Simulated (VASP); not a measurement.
# YTl (Pm-3m) in VASP: further runs

Aim: see how the results for YTl move with the level of theory and the settings. Levels: LDA, PBEsol, PBEsol+D3(BJ). Tasks: relaxation of cell and atoms, single point.

Everything below comes from runs of VASP 6.6.1. Logs are shortened: lines on timing, memory, paths and dates and some standing lists are left out, and cuts for length are marked.

**1. The cell of the first run**

It takes space group Pm-3m (No. 221, cubic). Conventional cell: a = 3.751 Å, b = 3.751 Å, c = 3.751 Å, α = 90.00°, β = 90.00°, γ = 90.00°. Y (site symmetry m-3m) has 8 Tl at 3.25 Å and 6 Y at 3.75 Å within 4.3 Å. Within 4.3 Å of Tl (site symmetry m-3m) lie 8 Y at 3.25 Å and 6 Tl at 3.75 Å.

**2. Relaxation of cell and atoms, LDA**

INCAR reads:

```
SYSTEM = YTl
PREC = Accurate ; ENCUT = 500
EDIFF = 1E-7 ; ISMEAR = 1
SIGMA = 0.1 ; LREAL = .False.
LASPH = .True. ; NELM = 120
ALGO = Normal ; ISIF = 3
LWAVE = .False. ; LCHARG = .False.
GGA = CA ; IBRION = 2
NSW = 80 ; EDIFFG = -0.05
GGA_COMPAT = .False. ; NELMIN = 4
```

KPOINTS reads:

```
regular mesh
0
Gamma
  6 6 6
  0 0 0
```

POSCAR reads:

```
YTl
1.0
    3.7510000000      0.0000000000      0.0000000000
    0.0000000000      3.7510000000      0.0000000000
    0.0000000000      0.0000000000      3.7510000000
Y Tl
1 1
Direct
    0.5000000000      0.5000000000      0.5000000000
    0.0000000000      0.0000000000      0.0000000000
```

Potentials or basis: VASP PAW LDA potentials, release 64 (Y_sv, Tl_d).

Launch:

```
cat potpaw_LDA.64/Y_sv/POTCAR potpaw_LDA.64/Tl_d/POTCAR > POTCAR
mpirun -np 1 vasp_std > vasp.out
```

OUTCAR:

```text
SYSTEM = YTl
   PREC = Accurate
   ENCUT = 500
   EDIFF = 1E-7
   ISMEAR = 1
   LREAL = .False.
   LASPH = .True.
   NELM = 120
   ISIF = 3
   GGA = CA
   IBRION = 2
   NSW = 80
   EDIFFG = -0.05
   NELMIN = 4

 ion  position               nearest neighbor table
   1  0.500  0.500  0.500-   2 3.25   2 3.25   2 3.25   2 3.25   2 3.25   2 3.25   2 3.25   2 3.25

   2  0.000  0.000  0.000-   1 3.25   1 3.25   1 3.25   1 3.25   1 3.25   1 3.25   1 3.25   1 3.25

  LATTYP: Found a simple cubic cell.
 ALAT       =     3.7510000000

  Lattice vectors:

 A1 = (   3.7510000000,   0.0000000000,   0.0000000000)
 A2 = (   0.0000000000,   3.7510000000,   0.0000000000)
 A3 = (   0.0000000000,   0.0000000000,   3.7510000000)

Analysis of symmetry for initial positions (statically):
=====================================================================
 Subroutine PRICEL returns:
 Original cell was already a primitive cell.

 Routine SETGRP: Setting up the symmetry group for a
 simple cubic supercell.

 Subroutine GETGRP returns: Found 48 space group operations
 (whereof 48 operations were pure point group operations)
 out of a pool of 48 trial point group operations.

The static configuration has the point symmetry O_h .

Analysis of symmetry for dynamics (positions and initial velocities):
=====================================================================
 Subroutine PRICEL returns:
 Original cell was already a primitive cell.

 Routine SETGRP: Setting up the symmetry group for a
 simple cubic supercell.

 Subroutine GETGRP returns: Found 48 space group operations
 (whereof 48 operations were pure point group operations)
 out of a pool of 48 trial point group operations.

The dynamic configuration has the point symmetry O_h .

 Subroutine INISYM returns: Found 48 space group operations
 (whereof 48 operations are pure point group operations),
 and found     1 'primitive' translations

----------------------------------------------------------------------------------------

                                     Primitive cell

  volume of cell :      52.7766

  direct lattice vectors                    reciprocal lattice vectors
     3.751000000  0.000000000  0.000000000     0.266595575  0.000000000  0.000000000
     0.000000000  3.751000000  0.000000000     0.000000000  0.266595575  0.000000000
     0.000000000  0.000000000  3.751000000     0.000000000  0.000000000  0.266595575

  length of vectors
     3.751000000  3.751000000  3.751000000     0.266595575  0.266595575  0.266595575

  position of ions in fractional coordinates (direct lattice)
     0.500000000  0.500000000  0.500000000
     0.000000000  0.000000000  0.000000000

  ion indices of the primitive-cell ions
   primitive index   ion index
                 1           1
                 2           2

----------------------------------------------------------------------------------------

 KPOINTS: regular mesh

Automatic generation of k-mesh.
 Grid dimensions read from file:
 generate k-points for:    6    6    6

 Generating k-lattice:

  Cartesian coordinates                     Fractional coordinates (reciprocal lattice)
     0.044432596  0.000000000  0.000000000     0.166666667  0.000000000  0.000000000
     0.000000000  0.044432596  0.000000000     0.000000000  0.166666667  0.000000000
     0.000000000  0.000000000  0.044432596     0.000000000  0.000000000  0.166666667

  Length of vectors
     0.044432596  0.044432596  0.044432596

  Shift w.r.t. Gamma in fractional coordinates (k-lattice)
     0.000000000  0.000000000  0.000000000

 Subroutine IBZKPT returns following result:
 ===========================================

 Found     20 irreducible k-points:

 Following reciprocal coordinates:
            Coordinates               Weight
  0.000000  0.000000  0.000000      1.000000
  0.166667  0.000000  0.000000      6.000000
  0.333333  0.000000  0.000000      6.000000
  0.500000  0.000000  0.000000      3.000000
  0.166667  0.166667  0.000000     12.000000
  0.333333  0.166667  0.000000     24.000000
[... 12 lines left out ...]
  0.500000  0.500000  0.333333      6.000000
  0.500000  0.500000  0.500000      1.000000
   k-points           NKPTS =     20   k-points in BZ     NKDIM =     20   number of bands    NBANDS=     16
   number of dos      NEDOS =    301   number of ions     NIONS =      2
   total plane-waves  NPLWV =  21952
   dimension x,y,z NGX =    28 NGY =   28 NGZ =   28
   dimension x,y,z NGXF=    56 NGYF=   56 NGZF=   56
   ions per type =               1   1
   NGX,Y,Z   is equivalent  to a cutoff of  12.41, 12.41, 12.41 a.u.
   NGXF,Y,Z  is equivalent  to a cutoff of  24.82, 24.82, 24.82 a.u.
 SYSTEM =  YTl
   PREC   = accura    normal or accurate (medium, high low for compatibility)
   ISTART =      0    job   : 0-new  1-cont  2-samecut
   ICHARG =      2    charge: 1-file 2-atom 10-const
   ISPIN  =      1    spin polarized calculation?
   LNONCOLLINEAR =      F non collinear calculations
   LSORBIT =      F    spin-orbit coupling
   LASPH  =      T    aspherical Exc in radial PAW
   ENCUT  =  500.0 eV  36.75 Ry    6.06 a.u.   6.84  6.84  6.84*2*pi/ulx,y,z
   NELM   =    120;   NELMIN=  4; NELMDL= -5     # of ELM steps
   EDIFF  = 0.1E-06   stopping-criterion for ELM
   LREAL  =      F    real-space projection
   EDIFFG = -.5E-01   stopping-criterion for IOM
   NSW    =     80    number of steps for IOM
   IBRION =      2    ionic relax: 0-MD 1-quasi-New 2-CG
   NFREE  =      1    steps in history (QN), initial steepest desc. (CG)
   ISIF   =      3    stress and relaxation
   ISYM   =      2    0-nonsym 1-usesym 2-fastsym
   POTIM  = 0.5000    time-step for ionic-motion
   TEBEG  =    0.0;   TEEND  =   0.0 temperature during run
   PSTRESS=    0.0 pullay stress
   NELECT =      24.0000    total number of electrons
   NUPDOWN=      -1.0000    fix difference up-down
   EMIN   =  10.00;   EMAX   =-10.00  energy-range for DOS
   EFERMI =   0.00;   METHOD = LEGACY
   ISMEAR =     1;   SIGMA  =   0.10  broadening in eV -4-tet -1-fermi 0-gaus
   EFERMI_NEDOS =   21; number of points for ismear=-14 and -15
   IALGO  =     38    algorithm
   IMIX   =      4    mixing-type and parameters
     AMIX     =   0.40;   BMIX     =  1.00
     AMIX_MAG =   1.60;   BMIX_MAG =  1.00
  volume/ion in A,a.u.               =      26.39       178.08
  Fermi-wavevector in a.u.,A,eV,Ry     =   1.258920  2.379014 21.563600  1.584880
  Thomas-Fermi vector in A             =   2.392506
   LORBIT       =      0    0 simple, 1 ext, 2 COOP (PROOUT), +10 PAW based schemes
   GGA     = CA    functional components
   LHFCALC =     F    Hartree Fock is set to
   AEXX    =    0.0000 exact exchange contribution
   IVDW    =     0    specifies the selected vdW correction
   LEPSILON=     F    determine dielectric tensor
   LRPA    =     F    only Hartree local field effects (RPA)
 conjugate gradient relaxation of ions
 non-spin polarized calculation
 Methfessel and Paxton  Order N= 1 SIGMA  =   0.10
  energy-cutoff  :      500.00
  volume of cell :       52.78
 maximum number of plane-waves:      1376
 NGX is ok and might be reduce to    28
   NGX = 13   NGY = 13   NGZ = 13

--------------------------------------- Ionic step        1  -------------------------------------------

 number of electron      24.0000011 magnetization

 Free energy of the ion-electron system (eV)
  ---------------------------------------------------
  ext. energy  EPLUGINS =         0.00000000
  ---------------------------------------------------
  free energy    TOTEN  =       -10.84346955 eV

  energy without entropy =      -10.84233509  energy(sigma->0) =      -10.84309140

------------------------ aborting loop because EDIFF is reached ----------------------------------------

  FORCE on cell =-STRESS in cart. coord.  units (eV):
  Direction    XX          YY          ZZ          XY          YZ          ZX
  --------------------------------------------------------------------------------------
  -------------------------------------------------------------------------------------
  Total       -0.8620052     -0.8620052     -0.8620052      0.0000000      0.0000000     -0.0000000
  in kB      -26.1685255    -26.1685255    -26.1685255      0.0000000      0.0000000     -0.0000000
  external PRESSURE =     -26.1685255 kB  Pullay stress =       0.0000000 kB

 VOLUME and BASIS-vectors are now :
 -----------------------------------------------------------------------------
  energy-cutoff  :      500.00
  volume of cell :       52.78
      direct lattice vectors                 reciprocal lattice vectors
     3.751000000  0.000000000  0.000000000     0.266595575  0.000000000  0.000000000
     0.000000000  3.751000000  0.000000000     0.000000000  0.266595575  0.000000000
     0.000000000  0.000000000  3.751000000     0.000000000  0.000000000  0.266595575
[... 37 lines left out ...]
 POSITION                                       TOTAL-FORCE (eV/Angst)
 -----------------------------------------------------------------------------------
      1.83650      1.83650      1.83650        -0.000000      0.000000      0.000000
      0.00000      0.00000      0.00000         0.000000     -0.000000     -0.000000
 -----------------------------------------------------------------------------------
    total drift:                                0.000000      0.000000      0.000000

  FREE ENERGIE OF THE ION-ELECTRON SYSTEM (eV)
  ---------------------------------------------------
  free  energy   TOTEN  =       -10.8613286731 eV

  energy  without entropy=      -10.8610123780  energy(sigma->0) =      -10.86122324

--------------------------------------- Ionic step        3  -------------------------------------------

 number of electron      24.0000004 magnetization

 Free energy of the ion-electron system (eV)
  ---------------------------------------------------
  ext. energy  EPLUGINS =         0.00000000
  ---------------------------------------------------
  free energy    TOTEN  =       -10.86393564 eV

  energy without entropy =      -10.86270576  energy(sigma->0) =      -10.86352568

 E-fermi :   6.2824     XC(G=0): -10.9588

 val. band max:        6.2724824545   @ k =   0.5000   0.0000   0.0000
 cond. band min:       6.2921728400   @ k =   0.1667   0.1667   0.1667
 fundamental gap:      0.0196903856
 Fermi energy:         6.2824232676

 k-point     1 :       0.0000    0.0000    0.0000
  band No.  band energies     occupation
      1     -36.3199      2.00000
      2     -16.3662      2.00000
      3     -16.3662      2.00000
      4     -16.3662      2.00000
      5      -5.5315      2.00000
      6      -5.5315      2.00000
[... 8 lines left out ...]
     15       9.5353      0.00000
     16      10.0016      0.00000
[... 381 lines left out ...]
 POSITION                                       TOTAL-FORCE (eV/Angst)
 -----------------------------------------------------------------------------------
      1.84652      1.84652      1.84652        -0.000000      0.000000      0.000000
      0.00000      0.00000      0.00000         0.000000     -0.000000     -0.000000
 -----------------------------------------------------------------------------------
    total drift:                                0.000000      0.000000      0.000000

  FREE ENERGIE OF THE ION-ELECTRON SYSTEM (eV)
  ---------------------------------------------------
  free  energy   TOTEN  =       -10.8639356428 eV

  energy  without entropy=      -10.8627057617  energy(sigma->0) =      -10.86352568

 reached required accuracy - stopping structural energy minimisation
```

It took 44 s on 1 thread of AMD EPYC (Zen 3), shared host; peak memory 0.14 GiB.

Results:

| Item | Value |
| --- | --- |
| Free energy | -10.8639 eV |
| Relaxed volume | 25.18 Å³/atom |
| Relaxed cell | a = 3.693 Å, b = 3.693 Å, c = 3.693 Å, α = 90.00°, β = 90.00°, γ = 90.00° |
| Space group after relaxing (to 0.1 Å) | Pm-3m (No. 221) |
| Energy gained by relaxing | 10.2 meV/atom |
| Ionic steps | 3 |
| Pressure after relaxing | 0.0 GPa |
| Band gap on the k mesh | zero (bands 12 and 13 overlap by 2.78 eV) |

Step by step:
```
step  energy change (eV)  largest force (eV/Å)  pressure (GPa)  volume (Å³)
   1              0.0000                0.0000           -2.62        52.78
   2             -0.0179                0.0000            1.06        49.55
   3             -0.0205                0.0000           -0.01        50.37
```

Final structure:
```xyz
2
Lattice="3.6930 0.0000 0.0000 0.0000 3.6930 0.0000 0.0000 0.0000 3.6930" Properties=species:S:1:pos:R:3 pbc="T T T"
Y     1.8465    1.8465    1.8465
Tl    0.0000    0.0000    0.0000
```

Caveat: spin-orbit coupling is left out, which moves the levels of the heavy elements. LDA usually gives volumes a few per cent too small.

**3. Single point, PBEsol**

This run uses another cell than the first one, of 26.15 Å³/atom.

INCAR reads:

```
PREC = Accurate
ENCUT = 500
EDIFF = 1E-6
ISMEAR = 1
SIGMA = 0.1
LREAL = False
LASPH = True
NELM = 120
ALGO = Normal
ISIF = 2
LWAVE = False
LCHARG = False
GGA = PS
NBANDS = 19
GGA_COMPAT = False
```

KPOINTS reads:

```
regular mesh
0
Gamma
  6 6 6
```

POSCAR reads:

```
YTl
1.0
    3.7395739240      0.0000000000      0.0000000000
    0.0000000000      3.7395739240      0.0000000000
    0.0000000000      0.0000000000      3.7395739240
Y Tl
1 1
Direct
    0.5000000000      0.5000000000      0.5000000000
    0.0000000000      0.0000000000      0.0000000000
```

Potentials or basis: VASP PAW PBE potentials, release 64 (Y_sv, Tl_d).

Launch:

```
cat potpaw_PBE.64/Y_sv/POTCAR potpaw_PBE.64/Tl_d/POTCAR > POTCAR
mpirun -np 1 vasp_std > vasp.out
```

Run time: 23 s. Hardware: 1 thread of Intel Xeon 8481C, shared host; peak memory 0.18 GiB.

Results (log left out):

| Property | Result |
| --- | --- |
| Free energy | -10.3390 eV |
| Pressure | 0.0 GPa |
| Band gap on the k mesh | zero (bands 12 and 13 overlap by 2.66 eV) |

Levels at points of the mesh, in eV from the Fermi level:
```
           k point  band 8  band 9  band 10  band 11  band 12  band 13  band 14  band 15  band 16  band 17
(0.00, 0.00, 0.00)  -11.39  -11.39    -9.04    -0.07    -0.07     3.18     3.18     3.18     3.62     3.62
(0.50, 0.00, 0.00)  -11.36  -11.35    -6.85    -4.13     0.05     0.66     0.66     3.50     4.62     7.26
(0.50, 0.50, 0.00)  -11.50  -11.16    -6.34    -1.40    -1.40    -0.04     2.47     2.47     4.32     4.72
(0.50, 0.50, 0.50)  -11.15  -11.15    -4.26    -2.49    -2.49    -2.49     4.38     4.38     4.38     4.85
```

Caveat: the PAW data sets were made with another functional, which shifts forces and pressure a little; spin-orbit coupling is left out, which moves the levels of the heavy elements.

**4. Single point, PBEsol+D3(BJ)**

This run uses another cell than the first one, of 24.90 Å³/atom.

INCAR reads:

```
SYSTEM = YTl
  PREC = Accurate
  ENCUT = 500
  EDIFF = 1E-6
  ISMEAR = 1
  SIGMA = 0.1
  LREAL = .FALSE.
  LASPH = .TRUE.
  NELM = 120
  ALGO = Normal
  ISIF = 2
  LWAVE = .FALSE.
  LCHARG = .TRUE.
  GGA = PS
  IVDW = 12
  LELF = .TRUE.
  LVHAR = .TRUE.
  NBANDS = 19
  GGA_COMPAT = .FALSE.
```

KPOINTS reads:

```
regular mesh
0
G
  6 6 6
  0 0 0
```

POSCAR reads:

```
YTl
1.0
    3.6790005483      0.0000000000      0.0000000000
    0.0000000000      3.6790005483      0.0000000000
    0.0000000000      0.0000000000      3.6790005483
Y Tl
1 1
Direct
    0.5000000000      0.5000000000      0.5000000000
    0.0000000000      0.0000000000      0.0000000000
```

Launch:

```
cat potpaw_PBE.64/Y_sv/POTCAR potpaw_PBE.64/Tl_d/POTCAR > POTCAR
mpirun -np 1 vasp_std > vasp.out
```

Run time: 36 s. Hardware: 1 thread of Intel Xeon 8481C, shared host; peak memory 0.18 GiB.

It converged, with:

```yaml
Free_energy: -11.2581 eV
Pressure: -0.1 GPa
Band_gap_on_the_k_mesh: zero (bands 12 and 13 overlap by 2.83 eV)
Dispersion_energy_per_atom: -0.471 eV
```

Levels at points of the mesh, in eV from the Fermi level:
| k point | band 10 | band 11 | band 12 | band 13 | band 14 | band 15 |
| --- | --- | --- | --- | --- | --- | --- |
| (0.00, 0.00, 0.00) | -9.34 | -0.12 | -0.12 | 3.28 | 3.28 | 3.28 |
| (0.50, 0.00, 0.00) | -6.98 | -4.31 | -0.03 | 0.63 | 0.63 | 3.65 |
| (0.50, 0.50, 0.00) | -6.51 | -1.46 | -1.46 | -0.02 | 2.58 | 2.58 |
| (0.50, 0.50, 0.50) | -4.27 | -2.70 | -2.70 | -2.70 | 4.63 | 4.63 |

Caveat: the PAW data sets were made with another functional, which shifts forces and pressure a little; spin-orbit coupling is left out, which moves the levels of the heavy elements.

**5. Relaxation of cell and atoms, PBEsol+D3(BJ)**

INCAR reads:

```
SYSTEM = YTl
  PREC = Accurate
  ENCUT = 500
  EDIFF = 1E-7
  ISMEAR = 1
  SIGMA = 0.1
  LREAL = .FALSE.
  LASPH = .TRUE.
  NELM = 120
  ALGO = Normal
  ISIF = 3
  LWAVE = .FALSE.
  LCHARG = .FALSE.
  GGA = PS
  IVDW = 12
  IBRION = 2
  NSW = 80
  EDIFFG = -0.05
  GGA_COMPAT = .FALSE.
  NELMIN = 4
```

KPOINTS reads:

```
Automatic mesh
0
G
  6 6 6
  0 0 0
```

POSCAR reads:

```
YTl
1.0
    3.7510000000      0.0000000000      0.0000000000
    0.0000000000      3.7510000000      0.0000000000
    0.0000000000      0.0000000000      3.7510000000
Y Tl
1 1
Direct
    0.5000000000      0.5000000000      0.5000000000
    0.0000000000      0.0000000000      0.0000000000
```

Launch:

```
cat potpaw_PBE.64/Y_sv/POTCAR potpaw_PBE.64/Tl_d/POTCAR > POTCAR
mpirun -np 1 vasp_std > vasp.out
```

It took 34 s on 1 thread of Intel Xeon 8481C, shared host; peak memory 0.19 GiB.

It converged, with:

| Item | Value |
| --- | --- |
| Free energy | -11.2592 eV |
| Relaxed volume | 24.87 Å³/atom |
| Relaxed cell | a = 3.678 Å, b = 3.678 Å, c = 3.678 Å, α = 90.00°, β = 90.00°, γ = 90.00° |
| Space group after relaxing (to 0.1 Å) | Pm-3m (No. 221) |
| Energy gained by relaxing | 16.4 meV/atom |
| Ionic steps | 3 |
| Pressure after relaxing | 0.0 GPa |
| Band gap on the k mesh | zero (bands 12 and 13 overlap by 2.83 eV) |
| Dispersion energy per atom | -0.472 eV |

The path:
```tsv
step	energy change (eV)	largest force (eV/Å)	pressure (GPa)	volume (Å³)
1	0.0000	0.0000	-3.29	52.78
2	-0.0287	0.0000	1.40	48.74
3	-0.0329	0.0000	-0.02	49.75
```

Final structure:
```xyz
2
Lattice="3.6778 0.0000 0.0000 0.0000 3.6778 0.0000 0.0000 0.0000 3.6778" Properties=species:S:1:pos:R:3 pbc="T T T"
Y     1.8389    1.8389    1.8389
Tl    0.0000    0.0000    0.0000
```

Levels at points of the mesh, in eV from the Fermi level:
| k point | band 8 | band 9 | band 10 | band 11 | band 12 | band 13 | band 14 | band 15 | band 16 |
| --- | --- | --- | --- | --- | --- | --- | --- | --- | --- |
| (0.00, 0.00, 0.00) | -11.54 | -11.54 | -9.34 | -0.12 | -0.12 | 3.28 | 3.28 | 3.28 | 3.81 |
| (0.50, 0.00, 0.00) | -11.52 | -11.51 | -6.98 | -4.31 | -0.03 | 0.63 | 0.63 | 3.66 | 4.87 |
| (0.50, 0.50, 0.00) | -11.67 | -11.28 | -6.51 | -1.46 | -1.46 | -0.02 | 2.58 | 2.58 | 4.65 |
| (0.50, 0.50, 0.50) | -11.28 | -11.28 | -4.27 | -2.70 | -2.70 | -2.70 | 4.64 | 4.64 | 4.64 |

Caveat: the PAW data sets were made with another functional, which shifts forces and pressure a little; spin-orbit coupling is left out, which moves the levels of the heavy elements.

**6. Summary**

| task | level | potentials or basis | cell | gap on the mesh (eV) | pressure (GPa) | relaxed volume (Å³/atom) |
| --- | --- | --- | --- | --- | --- | --- |
| relaxation of cell and atoms | LDA | VASP PAW LDA potentials, release 64 (Y_sv, Tl_d) | relaxed from a = 3.751 Å, 2 atoms | none | 0.0 | 25.18 |
| single point | PBEsol | VASP PAW PBE potentials, release 64 (Y_sv, Tl_d) | a = 3.740 Å, 2 atoms | none | 0.0 | - |
| single point | PBEsol+D3(BJ) | VASP PAW PBE potentials, release 64 (Y_sv, Tl_d) | a = 3.679 Å, 2 atoms | none | -0.1 | - |
| relaxation of cell and atoms | PBEsol+D3(BJ) | VASP PAW PBE potentials, release 64 (Y_sv, Tl_d) | relaxed from a = 3.751 Å, 2 atoms | none | 0.0 | 24.87 |

Alike in all rows: no spin polarisation; k mesh 6 × 6 × 6; cutoff (eV) 500; smearing methfessel-paxton 0.1 eV.

Caveats: spin-orbit coupling is left out, which moves the levels of the heavy elements; the PAW data sets were made with another functional, which shifts forces and pressure a little (at least some runs).

Absolute energies hang on the potentials; compare differences alone.

The gap in the log of VASP goes by the Fermi energy; the results here count the filled bands.